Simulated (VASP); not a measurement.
# Ba5Sn3 (I4/mcm) in VASP: single point with LDA

Aim: the single point of Ba5Sn3 with LDA.

Everything below comes from runs of VASP 6.6.1. Logs are shortened: lines on timing, memory, paths and dates and some standing lists are left out, and cuts for length are marked.

### Step 1. The cell of the first run

The structure is tetragonal, space group I4/mcm (No. 140). Conventional cell: a = 8.772 Å, b = 8.772 Å, c = 16.541 Å, α = 90.00°, β = 90.00°, γ = 90.00°. Ba (site symmetry m) has 5 Sn at 3.50 to 3.66 Å and 11 Ba at 3.89 to 4.80 Å within 4.9 Å. Within 4.6 Å of Ba (site symmetry 4/m) lie 6 Sn at 3.52 to 4.14 Å and 8 Ba at 4.02 Å. Sn (site symmetry 422) has 10 Ba at 3.66 to 4.14 Å within 4.8 Å. Sn (site symmetry m2m) has 1 Sn at 2.86 Å and 8 Ba at 3.50 to 3.57 Å within 3.8 Å.

### Step 2. Single point, LDA

Input file INCAR:

```
SYSTEM = Ba5Sn3
PREC = Accurate
ENCUT = 520
EDIFF = 1E-7
ISMEAR = -1
SIGMA = 0.05
LREAL = Auto
LASPH = .True.
NELM = 100
ALGO = Normal
ISIF = 2
LWAVE = .False.
LCHARG = .False.
NBANDS = 106
KPAR = 4
```

Input file KPOINTS:

```
regular mesh
0
Gamma
  6 6 6
  0 0 0
```

Input file POSCAR:

```
Ba5Sn3
1.0
   -4.3860355194      4.3860355194      8.2702607296
    4.3860355194     -4.3860355194      8.2702607296
    4.3860355194      4.3860355194     -8.2702607296
Ba Sn
10 6
Direct
    0.6757578567      0.1757578567      0.1417612899
    0.9660034333      0.4660034333      0.1417612899
    0.5000000000      0.5000000000      0.0000000000
    0.0000000000      0.0000000000      0.0000000000
    0.0339965667      0.5339965667      0.8582387101
    0.5339965667      0.6757578567      0.5000000000
    0.1757578567      0.0339965667      0.5000000000
    0.4660034333      0.3242421433      0.5000000000
    0.8242421433      0.9660034333      0.5000000000
    0.3242421433      0.8242421433      0.8582387101
    0.2500000000      0.2500000000      0.0000000000
    0.7500000000      0.7500000000      0.0000000000
    0.6151652593      0.1151652593      0.7303305186
    0.1151652593      0.3848347407      0.5000000000
    0.8848347407      0.6151652593      0.5000000000
    0.3848347407      0.8848347407      0.2696694814
```

Potentials or basis: VASP PAW LDA potentials, release 64 (Ba_sv, Sn_d).

Launch:

```bash
> cat potpaw_LDA.64/Ba_sv/POTCAR potpaw_LDA.64/Sn_d/POTCAR > POTCAR
> mpirun -np 4 vasp_std > vasp.out
```

OUTCAR:

```text
SYSTEM = Ba5Sn3
   PREC = Accurate
   ENCUT = 520
   EDIFF = 1E-7
   ISMEAR = -1
   LREAL = Auto
   LASPH = .True.
   NELM = 100
   ISIF = 2

 ion  position               nearest neighbor table
   1  0.676  0.176  0.142-  13 3.50  14 3.57  15 3.57  12 3.66  11 3.66  10 3.89   3 4.02   4 4.02
                             5 4.44   6 4.56   7 4.56   6 4.56   7 4.56   8 4.68   9 4.68
   2  0.966  0.466  0.142-  13 3.50  14 3.57  15 3.57  12 3.66  11 3.66   5 3.89   3 4.02   4 4.02
                            10 4.44   9 4.56   8 4.56   9 4.56   8 4.56   7 4.68   6 4.68
   3  0.500  0.500  0.000-  13 3.52  15 3.52  16 3.52  14 3.52   1 4.02  10 4.02   8 4.02   6 4.02
                             9 4.02   7 4.02   5 4.02   2 4.02  11 4.14  12 4.14
   4  0.000  0.000  0.000-  13 3.52  14 3.52  16 3.52  15 3.52   1 4.02  10 4.02   9 4.02   7 4.02
                             8 4.02   6 4.02   5 4.02   2 4.02  11 4.14  12 4.14
   5  0.034  0.534  0.858-  16 3.50  15 3.57  14 3.57  12 3.66  11 3.66   2 3.89   4 4.02   3 4.02
                             1 4.44   7 4.56   6 4.56   7 4.56   6 4.56   9 4.68   8 4.68
   6  0.534  0.676  0.500-  15 3.50  13 3.57  16 3.57  11 3.66  12 3.66   8 3.89   3 4.02   4 4.02
                             7 4.44   1 4.56   5 4.56   1 4.56   5 4.56   2 4.68  10 4.68
   7  0.176  0.034  0.500-  14 3.50  13 3.57  16 3.57  12 3.66  11 3.66   9 3.89   4 4.02   3 4.02
                             6 4.44   1 4.56   5 4.56   5 4.56   1 4.56   2 4.68  10 4.68
   8  0.466  0.324  0.500-  14 3.50  16 3.57  13 3.57  12 3.66  11 3.66   6 3.89   3 4.02   4 4.02
                             9 4.44   2 4.56  10 4.56  10 4.56   2 4.56   5 4.68   1 4.68
   9  0.824  0.966  0.500-  15 3.50  16 3.57  13 3.57  11 3.66  12 3.66   7 3.89   4 4.02   3 4.02
                             8 4.44   2 4.56  10 4.56   2 4.56  10 4.56   5 4.68   1 4.68
  10  0.324  0.824  0.858-  16 3.50  15 3.57  14 3.57  12 3.66  11 3.66   1 3.89   4 4.02   3 4.02
                             2 4.44   9 4.56   8 4.56   8 4.56   9 4.56   6 4.68   7 4.68
  11  0.250  0.250  0.000-   2 3.66   5 3.66   6 3.66   9 3.66   7 3.66   8 3.66   1 3.66  10 3.66
                             3 4.14   4 4.14
  12  0.750  0.750  0.000-   2 3.66   5 3.66   7 3.66   8 3.66   6 3.66   9 3.66   1 3.66  10 3.66
                             3 4.14   4 4.14
  13  0.615  0.115  0.730-  16 2.86   1 3.50   2 3.50   4 3.52   3 3.52   7 3.57   6 3.57   9 3.57
                             8 3.57
  14  0.115  0.385  0.500-  15 2.86   8 3.50   7 3.50   3 3.52   4 3.52   1 3.57  10 3.57   5 3.57
                             2 3.57
  15  0.885  0.615  0.500-  14 2.86   9 3.50   6 3.50   4 3.52   3 3.52   1 3.57  10 3.57   5 3.57
                             2 3.57
  16  0.385  0.885  0.270-  13 2.86  10 3.50   5 3.50   4 3.52   3 3.52   8 3.57   9 3.57   6 3.57
                             7 3.57

  LATTYP: Found a body centered tetragonal cell.
 ALAT       =     8.7720710388
 C/A-ratio  =     1.8855890913

  Lattice vectors:

 A1 = (  -4.3860355194,   4.3860355194,   8.2702607296)
 A2 = (   4.3860355194,  -4.3860355194,   8.2702607296)
 A3 = (   4.3860355194,   4.3860355194,  -8.2702607296)

Analysis of symmetry for initial positions (statically):
=====================================================================
 Subroutine PRICEL returns:
[... 175 lines left out ...]
  Fermi-wavevector in a.u.,A,eV,Ry     =   1.082529  2.045684 15.944251  1.171869
  Thomas-Fermi vector in A             =   2.218573
   LORBIT       =      0    0 simple, 1 ext, 2 COOP (PROOUT), +10 PAW based schemes
   GGA     = CA    functional components
   LHFCALC =     F    Hartree Fock is set to
   AEXX    =    0.0000 exact exchange contribution
   IVDW    =     0    specifies the selected vdW correction
   LEPSILON=     F    determine dielectric tensor
   LRPA    =     F    only Hartree local field effects (RPA)
 non-spin polarized calculation
  energy-cutoff  :      520.00
  volume of cell :      636.39
 maximum number of plane-waves:     17198
 NGX is ok and might be reduce to    80
   NGX = 39   NGY = 39   NGZ = 39

 number of electron     184.0000007 magnetization

 Free energy of the ion-electron system (eV)
  ---------------------------------------------------
  ext. energy  EPLUGINS =         0.00000000
  ---------------------------------------------------
  free energy    TOTEN  =       -59.98732538 eV

  energy without entropy =      -59.92767140  energy(sigma->0) =      -59.95749839

 E-fermi :   3.5680     XC(G=0):  -9.0310

 val. band max:        3.5512354068   @ k =   0.0000   0.0000   0.0000
 cond. band min:       3.5680385605   @ k =   0.3333   0.1667   0.1667
 fundamental gap:      0.0168031538
 Fermi energy:         3.5680266877

 k-point     1 :       0.0000    0.0000    0.0000
  band No.  band energies     occupation
      1     -24.6683      2.00000
      2     -24.6337      2.00000
      3     -24.5646      2.00000
      4     -24.5646      2.00000
      5     -24.5601      2.00000
      6     -24.5570      2.00000
[... 2557 lines left out ...]
    103       5.0756      0.00000
    104       5.1190      0.00000

 [... further k-points ...]

 [bands above 104 left out]

------------------------ aborting loop because EDIFF is reached ----------------------------------------

  FORCE on cell =-STRESS in cart. coord.  units (eV):
  Direction    XX          YY          ZZ          XY          YZ          ZX
  --------------------------------------------------------------------------------------
  -------------------------------------------------------------------------------------
  Total        1.3022922      1.3022922      1.2989440      0.0000000     -0.0000000      0.0000000
  in kB        3.2786537      3.2786537      3.2702243      0.0000000     -0.0000000      0.0000000
  external PRESSURE =       3.2758439 kB  Pullay stress =       0.0000000 kB

 VOLUME and BASIS-vectors are now :
 -----------------------------------------------------------------------------
  energy-cutoff  :      520.00
  volume of cell :      636.39
      direct lattice vectors                 reciprocal lattice vectors
    -4.386035519  4.386035519  8.270260730     0.000000000  0.113998165  0.060457586
     4.386035519 -4.386035519  8.270260730     0.113998165  0.000000000  0.060457586
     4.386035519  4.386035519 -8.270260730     0.113998165  0.113998165  0.000000000

 POSITION                                       TOTAL-FORCE (eV/Angst)
 -----------------------------------------------------------------------------------
     -1.57125      2.81479      5.86985         0.001542      0.001542     -0.034747
     -1.57125      2.81479     10.67067         0.001542      0.001542      0.034747
      0.00000      0.00000      8.27026        -0.000000      0.000000      0.000000
      0.00000      0.00000      0.00000        -0.000000     -0.000000      0.000000
      5.95728      1.57125     -2.40041        -0.001542     -0.001542     -0.034747
      2.81479      1.57125      5.86985         0.001542     -0.001542     -0.034747
[... 8 lines left out ...]
      1.01024      3.37580      8.27026        -0.013062      0.013062      0.000000
      3.37580     -1.01024      8.27026         0.013062      0.013062      0.000000
 -----------------------------------------------------------------------------------
    total drift:                               -0.000000     -0.000000      0.000000

  FREE ENERGIE OF THE ION-ELECTRON SYSTEM (eV)
  ---------------------------------------------------
  free  energy   TOTEN  =       -59.9873253819 eV

  energy  without entropy=      -59.9276714014  energy(sigma->0) =      -59.95749839
```

OSZICAR:

```text
N       E                     dE             d eps       ncg     rms          rms(c)
DAV:   1     0.230301015354E+04    0.23030E+04   -0.78186E+04  6360   0.188E+03
DAV:   2     0.350789993198E+03   -0.19522E+04   -0.19165E+04  7160   0.497E+02
DAV:   3    -0.214842541129E+02   -0.37227E+03   -0.36198E+03  7356   0.219E+02
DAV:   4    -0.598227829339E+02   -0.38339E+02   -0.37006E+02  8544   0.612E+01
DAV:   5    -0.625265864838E+02   -0.27038E+01   -0.26832E+01 10104   0.135E+01    0.117E+01
DAV:   6    -0.603847327205E+02    0.21419E+01   -0.57458E+00  8608   0.498E+00    0.657E+00
DAV:   7    -0.600102193123E+02    0.37451E+00   -0.23692E+00  8190   0.384E+00    0.157E+00
DAV:   8    -0.599944038313E+02    0.15815E-01   -0.55595E-01  7156   0.154E+00    0.912E-01
DAV:   9    -0.599877011646E+02    0.67027E-02   -0.54880E-02  8648   0.638E-01    0.261E-01
DAV:  10    -0.599872785596E+02    0.42261E-03   -0.75385E-03  8896   0.219E-01    0.140E-01
DAV:  11    -0.599873307309E+02   -0.52171E-04   -0.66559E-04  7868   0.105E-01    0.509E-02
DAV:  12    -0.599873273689E+02    0.33620E-05   -0.14533E-04  8912   0.265E-02    0.179E-02
DAV:  13    -0.599873255630E+02    0.18059E-05   -0.25486E-05  8544   0.217E-02    0.773E-03
DAV:  14    -0.599873253817E+02    0.18138E-06   -0.28975E-06  8088   0.516E-03    0.260E-03
DAV:  15    -0.599873253819E+02   -0.29468E-09   -0.23899E-07  5720   0.127E-03
   1 F= -.59987325E+02 E0= -.59957498E+02  d E =-.596540E-01
```

It took 24 min on 4 MPI ranks of Intel Xeon 6975P-C (Granite Rapids), shared host; peak memory 1.4 GiB.

Results:

- Free energy: -59.9873 eV
- Pressure: 0.3 GPa
- Largest force: 0.035 eV/Å
- Band gap on the k mesh: zero (bands 92 and 93 overlap by 0.47 eV)

Forces on the atoms (eV/Å):
```
Ba   0.002  0.002 -0.035
Ba   0.002  0.002  0.035
Ba   0.000  0.000  0.000
Ba   0.000  0.000  0.000
Ba  -0.002 -0.002 -0.035
Ba   0.002 -0.002 -0.035
Ba  -0.002  0.002 -0.035
Ba  -0.002  0.002  0.035
Ba   0.002 -0.002  0.035
Ba  -0.002 -0.002  0.035
Sn   0.000  0.000  0.000
Sn   0.000  0.000  0.000
Sn  -0.013 -0.013  0.000
Sn   0.013 -0.013  0.000
Sn  -0.013  0.013  0.000
Sn   0.013  0.013  0.000
```

Levels at points of the mesh, in eV from the Fermi level:
```csv
k point,band 89,band 90,band 91,band 92,band 93,band 94,band 95,band 96
"(0.00, 0.00, 0.00)",-0.61,-0.59,-0.37,-0.37,-0.26,-0.02,0.46,0.46
"(0.50, 0.00, 0.00)",-0.48,-0.48,-0.40,-0.40,0.19,0.19,0.55,0.55
"(0.50, 0.50, 0.00)",-0.60,-0.42,0.05,0.18,0.31,0.44,0.48,0.57
"(0.50, 0.50, 0.50)",-0.33,-0.32,-0.32,-0.04,0.08,0.49,0.58,0.58
```

Caveat: spin-orbit coupling is left out, which moves the levels of the heavy elements.
